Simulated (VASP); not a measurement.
# Mg2Co with LDA: from relaxation to properties, part 2 of 6

Aim: relax Mg2Co, then compute properties on the relaxed cell. The cell is invented: other elements were put on sites of a known structure type. It may not be a known or stable phase. A warning ahead: between some runs the electronic state changes, as is said there, so values from before and after such a change belong to different solutions.

VASP 6.6.1, plane waves and PAW; the level of theory is named at each step.

Still holding for the runs below: The k-mesh is coarse for a metal.

So far. Step 2 (Full relaxation (LDA)): It ends with a largest force of 0.008 eV/Å and a pressure of 0.00 GPa. The relaxed cell has a = 2.725, c = 6.552 Å (conventional setting).

### 3. Second relaxation

Level of this step: LDA, spin-polarised from a ferromagnetic start (one magnetic atom a cell); plane waves and PAW (Mg, Co); invented cell (VASP).

The basis stayed that of the start cell while the cell moved. A rerun from the cell reached resets it; the error of the finite cutoff stays. The mesh changes with the cell too.

Input file INCAR:

```
SYSTEM = Mg2Co
PREC = Accurate
ENCUT = 400
EDIFF = 1E-06
NELM = 100
ISMEAR = -1
SIGMA = 0.05
LREAL = .FALSE.
ALGO = Normal
GGA = CA
ISPIN = 2
MAGMOM = 0 0 2
LMAXMIX = 4
LORBIT = 11
LWAVE = .FALSE.
LCHARG = .FALSE.
IBRION = 2
NSW = 60
ISIF = 3
EDIFFG = -0.01
```

Input file POSCAR:

```
Mg2Co
1.0
    2.7252281105      0.0000000000      0.0000000000
    0.0000000000      2.7252281105      0.0000000000
    0.0000000000      0.0000000000      6.5519004755
Mg Co
2 1
Direct
    0.5000000000      0.0000000000      0.8115687119
    0.0000000000      0.5000000000      0.1884312881
    0.0000000000      0.0000000000      0.5000000000
```

Input file KPOINTS:

```
Automatic mesh
0
Gamma
8 8 4
0 0 0
```

The projector-augmented-wave data sets are Mg and Co (LDA family, release 64).

The run is started by

```sh
$ mpirun -np 1 vasp_std
```

Output:

```text
[... set-up lines as in an earlier step ...]
 entering main loop
       N       E                     dE             d eps       ncg     rms          rms(c)
DAV:   1     0.355977864371E+02    0.35598E+02   -0.43838E+03  1980   0.849E+02
DAV:   2    -0.990383574199E+01   -0.45502E+02   -0.41629E+02  1992   0.166E+02
DAV:   3    -0.110983356596E+02   -0.11945E+01   -0.11694E+01  2380   0.345E+01
DAV:   4    -0.111151497189E+02   -0.16814E-01   -0.16794E-01  2312   0.362E+00
DAV:   5    -0.111156019386E+02   -0.45222E-03   -0.45219E-03  2310   0.634E-01    0.939E+00
DAV:   6    -0.159910179189E+02   -0.48754E+01   -0.50451E+01  2283   0.106E+02    0.234E+01
DAV:   7    -0.102893828456E+02    0.57016E+01   -0.18984E+01  2351   0.637E+01    0.332E+00
DAV:   8    -0.102029074607E+02    0.86475E-01   -0.14680E+00  2733   0.131E+01    0.202E+00
DAV:   9    -0.101788755915E+02    0.24032E-01   -0.11910E-01  2337   0.449E+00    0.644E-01
DAV:  10    -0.101758829004E+02    0.29927E-02   -0.69435E-03  2848   0.105E+00    0.301E-01
DAV:  11    -0.101746303038E+02    0.12526E-02   -0.10427E-03  2843   0.435E-01    0.224E-01
DAV:  12    -0.101744976229E+02    0.13268E-03   -0.85421E-04  2591   0.341E-01    0.120E-01
DAV:  13    -0.101743211510E+02    0.17647E-03   -0.27136E-04  2606   0.255E-01    0.624E-02
DAV:  14    -0.101743061143E+02    0.15037E-04   -0.47334E-05  2288   0.101E-01    0.359E-02
DAV:  15    -0.101743037147E+02    0.23996E-05   -0.10770E-05  2417   0.392E-02    0.143E-02
DAV:  16    -0.101743027941E+02    0.92057E-06   -0.12169E-06  1115   0.189E-02
   1 F= -.10174303E+02 E0= -.10159285E+02  d E =-.101743E+02  mag=     1.1266
 curvature:   0.00 expect dE= 0.000E+00 dE for cont linesearch  0.000E+00
 trial: gam= 0.00000 g(F)=  0.601E-02 g(S)=  0.618E-01 ort = 0.000E+00 (trialstep = 0.100E+01)
 search vector abs. value=  0.678E-01
 bond charge predicted
       N       E                     dE             d eps       ncg     rms          rms(c)
DAV:   1    -0.106575132829E+02   -0.48321E+00   -0.52059E+00  2258   0.344E+01    0.756E+00
DAV:   2    -0.158093476524E+02   -0.51518E+01   -0.54301E+01  2750   0.828E+01    0.228E+01
DAV:   3    -0.101461879063E+02    0.56632E+01   -0.29463E+01  2475   0.638E+01    0.244E+00
DAV:   4    -0.101876902070E+02   -0.41502E-01   -0.48811E-01  2132   0.653E+00    0.157E+00
DAV:   5    -0.102062812642E+02   -0.18591E-01   -0.42652E-02  2554   0.253E+00    0.107E+00
DAV:   6    -0.102093574705E+02   -0.30762E-02   -0.66727E-03  2586   0.111E+00    0.532E-01
DAV:   7    -0.102103120673E+02   -0.95460E-03   -0.13246E-02  2519   0.150E+00    0.268E-01
DAV:   8    -0.102103719694E+02   -0.59902E-04   -0.14546E-03  2394   0.458E-01    0.205E-01
DAV:   9    -0.102105369848E+02   -0.16502E-03   -0.53769E-04  2454   0.304E-01    0.452E-02
DAV:  10    -0.102105407604E+02   -0.37756E-05   -0.11311E-04  2426   0.115E-01    0.181E-02
DAV:  11    -0.102105392249E+02    0.15355E-05   -0.67209E-06  2059   0.248E-02    0.169E-02
DAV:  12    -0.102105398611E+02   -0.63619E-06   -0.41267E-06  1372   0.250E-02
   2 F= -.10210540E+02 E0= -.10196491E+02  d E =-.362371E-01  mag=     1.2543
[... from here on, the cycles between the ionic steps are left out ...]
   3 F= -.10210794E+02 E0= -.10196792E+02  d E =-.364916E-01  mag=     1.2586
   4 F= -.10209633E+02 E0= -.10195712E+02  d E =-.353304E-01  mag=     1.2649
   5 F= -.10210752E+02 E0= -.10196775E+02  d E =-.364492E-01  mag=     1.2597
   6 F= -.10215663E+02 E0= -.10202059E+02  d E =-.491074E-02  mag=     1.2590
   7 F= -.10215858E+02 E0= -.10202332E+02  d E =-.510614E-02  mag=     1.2586
   8 F= -.10216324E+02 E0= -.10202817E+02  d E =-.465643E-03  mag=     1.2553
   9 F= -.10216325E+02 E0= -.10202820E+02  d E =-.467024E-03  mag=     1.2555
  10 F= -.10216322E+02 E0= -.10202816E+02  d E =-.464042E-03  mag=     1.2557
  11 F= -.10216321E+02 E0= -.10202812E+02  d E =-.462401E-03  mag=     1.2558
  12 F= -.10216184E+02 E0= -.10202661E+02  d E =-.325820E-03  mag=     1.2572
  13 F= -.10216319E+02 E0= -.10202816E+02  d E =-.460902E-03  mag=     1.2558
  14 F= -.10216337E+02 E0= -.10202861E+02  d E =-.180365E-04  mag=     1.2555
  15 F= -.10216336E+02 E0= -.10202843E+02  d E =-.167520E-04  mag=     1.2556
  16 F= -.10216338E+02 E0= -.10202856E+02  d E =-.192708E-04  mag=     1.2556
  17 F= -.10216338E+02 E0= -.10202864E+02  d E =-.187849E-04  mag=     1.2555
  18 F= -.10216337E+02 E0= -.10202863E+02  d E =-.182971E-04  mag=     1.2555
  19 F= -.10216354E+02 E0= -.10202877E+02  d E =-.169401E-04  mag=     1.2558
 ZBRENT: can't locate minimum, use default step
 trial-energy change:   -0.000017  1 .order   -0.000017   -0.000019   -0.000015
 step:   4.1240(harm=  4.9751)  dis= 0.00255  next Energy=   -10.216382 (dE=-0.450E-04)
 bond charge predicted
       N       E                     dE             d eps       ncg     rms          rms(c)
DAV:   1    -0.102164092310E+02   -0.55145E-04   -0.17569E-03  2070   0.439E-01    0.591E-02
DAV:   2    -0.102164781502E+02   -0.68919E-04   -0.10650E-03  2385   0.464E-01    0.115E-01
DAV:   3    -0.102163595078E+02    0.11864E-03   -0.63940E-04  2459   0.356E-01    0.186E-02
DAV:   4    -0.102163607898E+02   -0.12820E-05   -0.20448E-05  2448   0.406E-02    0.139E-02
DAV:   5    -0.102163583374E+02    0.24524E-05   -0.37610E-06  1352   0.289E-02    0.565E-03
DAV:   6    -0.102163578660E+02    0.47141E-06   -0.68460E-07   993   0.974E-03
  20 F= -.10216358E+02 E0= -.10202894E+02  d E =-.204964E-04  mag=     1.2571
 curvature:  -2.45 expect dE=-0.435E-04 dE for cont linesearch -0.890E-05
 trial: gam= 0.00000 g(F)=  0.383E-05 g(S)=  0.139E-04 ort =-0.824E-05 (trialstep = 0.165E+01)
 search vector abs. value=  0.178E-04
 reached required accuracy - stopping structural energy minimisation
```

Wall time 6.7 min (1 MPI rank of AMD EPYC 7R43, shared host); peak memory 0.13 GiB.

Parts of OUTCAR (step 3):

```text
  LATTYP: Found a simple tetragonal cell.
 ALAT       =     2.7252281105
 C/A-ratio  =     2.4041658936

The static configuration has the point symmetry D_2d.

 Found     45 irreducible k-points:

   k-points           NKPTS =     45   k-points in BZ     NKDIM =     45   number of bands    NBANDS=     11

   dimension x,y,z NGX =    18 NGY =   18 NGZ =   48
   dimension x,y,z NGXF=    36 NGYF=   36 NGZF=   96

   ENCUT  =  400.0 eV  29.40 Ry    5.42 a.u.   4.44  4.44 10.68*2*pi/ulx,y,z

   NELECT =      13.0000    total number of electrons

 E-fermi :   4.5319

 spin component 1
 k-point     1 :       0.0000    0.0000    0.0000
  band No.  band energies     occupation
    ...
      4       1.8843      1.00000
      5       2.4960      1.00000
      6       3.3944      1.00000
      7       3.3944      1.00000
      8       3.5328      1.00000
      9       9.0881      0.00000
     10      10.8398      0.00000
     11      14.3657      0.00000

 k-point     2 :       0.1250    0.0000    0.0000
  band No.  band energies     occupation
    ...
      4       1.9849      1.00000
      5       2.5661      1.00000
      6       3.3154      1.00000
      7       3.4105      1.00000
      8       3.4428      1.00000
      9       9.3851      0.00000
     10      11.0291      0.00000
     11      11.9831      0.00000

 k-point     3 :       0.2500    0.0000    0.0000
  band No.  band energies     occupation
    ...
      4       2.3047      1.00000
      5       2.7389      1.00000
      6       3.2338      1.00000
      7       3.2723      1.00000
      8       3.4497      1.00000
      9       8.2748      0.00000
     10      10.3929      0.00000
     11      11.2855      0.00000

 k-point     4 :       0.3750    0.0000    0.0000
  band No.  band energies     occupation
    ...
      4       2.7876      1.00000
      5       3.0350      1.00000
      6       3.2803      1.00000
      7       3.4889      1.00000
      8       3.7979      1.00000
      9       5.5406      0.00000
     10       8.3949      0.00000
     11       8.6479      0.00000

  Total        0.0111214      0.0111214      0.0248756      0.0000000      0.0000000      0.0000000
  in kB        0.3593674      0.3593674      0.8038126      0.0000000      0.0000000      0.0000000
  external PRESSURE =       0.5075158 kB  Pullay stress =       0.0000000 kB

  energy-cutoff  :      400.00
  volume of cell :       49.58
      direct lattice vectors                 reciprocal lattice vectors
     2.701689821  0.000000000  0.000000000     0.370138716  0.000000000  0.000000000
     0.000000000  2.701689821 -0.000000000     0.000000000  0.370138716  0.000000000
     0.000000000  0.000000000  6.792954113     0.000000000  0.000000000  0.147211358

 POSITION                                       TOTAL-FORCE (eV/Angst)
 -----------------------------------------------------------------------------------
      1.35084      0.00000      5.53378         0.000000      0.000000     -0.006304
      0.00000      1.35084      1.25917         0.000000      0.000000      0.006304
      2.70169      0.00000      3.39648        -0.000000      0.000000      0.000000
 -----------------------------------------------------------------------------------
    total drift:                                0.000000      0.000000      0.000000

  FREE ENERGIE OF THE ION-ELECTRON SYSTEM (eV)
  ---------------------------------------------------
  free  energy   TOTEN  =       -10.2163578660 eV

  energy  without entropy=      -10.1894295384  energy(sigma->0) =      -10.20289370

 total charge
# of ion       s       p       d       tot
------------------------------------------
    1        0.247   0.176   0.026   0.450
    2        0.247   0.176   0.026   0.450
    3        0.435   0.288   7.327   8.051
--------------------------------------------------
tot          0.930   0.641   7.379   8.951

 magnetization (x)
# of ion       s       p       d       tot
------------------------------------------
    1       -0.003  -0.005  -0.001  -0.009
    2       -0.003  -0.005  -0.001  -0.009
    3        0.001   0.002   1.313   1.315
--------------------------------------------------
tot         -0.005  -0.008   1.310   1.298

[... 2 parts as in an earlier step ...]

[... 11 further parts left out ...]
```

The cell holds one magnetic atom, so no antiferromagnetic order fits into it.

Step by step:

```tsv
step	energy less that of the first step (eV)	largest force (eV/Å)	pressure (GPa)	volume (Å³)
1	0.0000	0.2496	2.39	48.66
2	-0.0362	0.0447	-0.77	50.37
3	-0.0365	0.0251	-0.78	50.53
4	-0.0353	0.0102	-1.48	50.86
5	-0.0364	0.0198	-1.10	50.59
6	-0.0414	0.0044	-0.51	50.00
7	-0.0416	0.0010	-0.37	49.87
8	-0.0420	0.0166	0.02	49.60
9	-0.0420	0.0155	0.03	49.62
10	-0.0420	0.0145	0.01	49.64
11	-0.0420	0.0142	0.01	49.64
12	-0.0419	0.0073	-0.10	49.76
13	-0.0420	0.0146	-0.18	49.64
14	-0.0420	0.0120	0.04	49.56
15	-0.0420	0.0130	0.02	49.60
16	-0.0420	0.0128	-0.03	49.58
17	-0.0420	0.0123	-0.02	49.56
18	-0.0420	0.0121	0.01	49.56
19	-0.0421	0.0071	0.11	49.56
20	-0.0421	0.0063	0.05	49.58
```

```tsv
conventional cell, symmetrised	before	after	change
a (Å)	2.725	2.702	-0.9 %
b (Å)	2.725	2.702	-0.9 %
c (Å)	6.552	6.793	+3.7 %
volume (Å³/atom)	16.22	16.53	+1.9 %
```

The atoms that moved most (Å, as changes of fractional coordinates times the final cell):

```tsv
atom	dx	dy	dz	length
Mg2	0.000	0.000	-0.021	0.021
Mg1	0.000	0.000	0.021	0.021
```

Final coordinates:

```cif
data_structure
_symmetry_space_group_name_H-M 'P 1'
_symmetry_Int_Tables_number 1
_cell_length_a 2.7017
_cell_length_b 2.7017
_cell_length_c 6.7930
_cell_angle_alpha 90.000
_cell_angle_beta 90.000
_cell_angle_gamma 90.000
_cell_volume 49.58
loop_
_atom_site_label
_atom_site_type_symbol
_atom_site_fract_x
_atom_site_fract_y
_atom_site_fract_z
_atom_site_occupancy
Mg1 Mg 0.50000 0.00000 0.81464 1
Mg2 Mg 0.00000 0.50000 0.18536 1
Co3 Co 0.00000 0.00000 0.50000 1
```

This step gave:

```
irreducible k-points                              : 45
free energy (TOTEN)                               : -10.22 eV
energy at zero smearing                           : -10.20 eV
Fermi energy                                      : 4.532 eV
pressure                                          : 0.05075 GPa
moment of the cell, from the last line of the log : 1.257 μB
SCF cycles over all ionic steps                   : 145
```

Spin moment in the PAW sphere by atom:

```tsv
atom	spin moment in the PAW sphere (μB)
Mg1	-0.01
Mg2	-0.01
Co3	1.31
```

This run seems to have found another electronic state than the one before it at this level: the energy moves by -69 meV an atom. Its forces, stress and levels belong to that state.

(Continued in part 3 of 6.)

[Lines on the potential files, build, host, timing and source positions are cut from VASP's logs without a mark.]

[Logs are printed without paths, hosts, clocks, repeated set-up lines and the standing remarks that a program may print on its own settings, such as how far it seeks lower states.]

[Hosts, paths, dates, database ids (printed as entryN), source tags and the programs' standing remarks are cut or masked in the printed files.]

[A measured line is paired with the nearest computed mode of its activity, which favours agreement.]

[In band tables of VASP the shares of atoms and orbitals are scaled to a sum of 1 inside the atoms' spheres.]
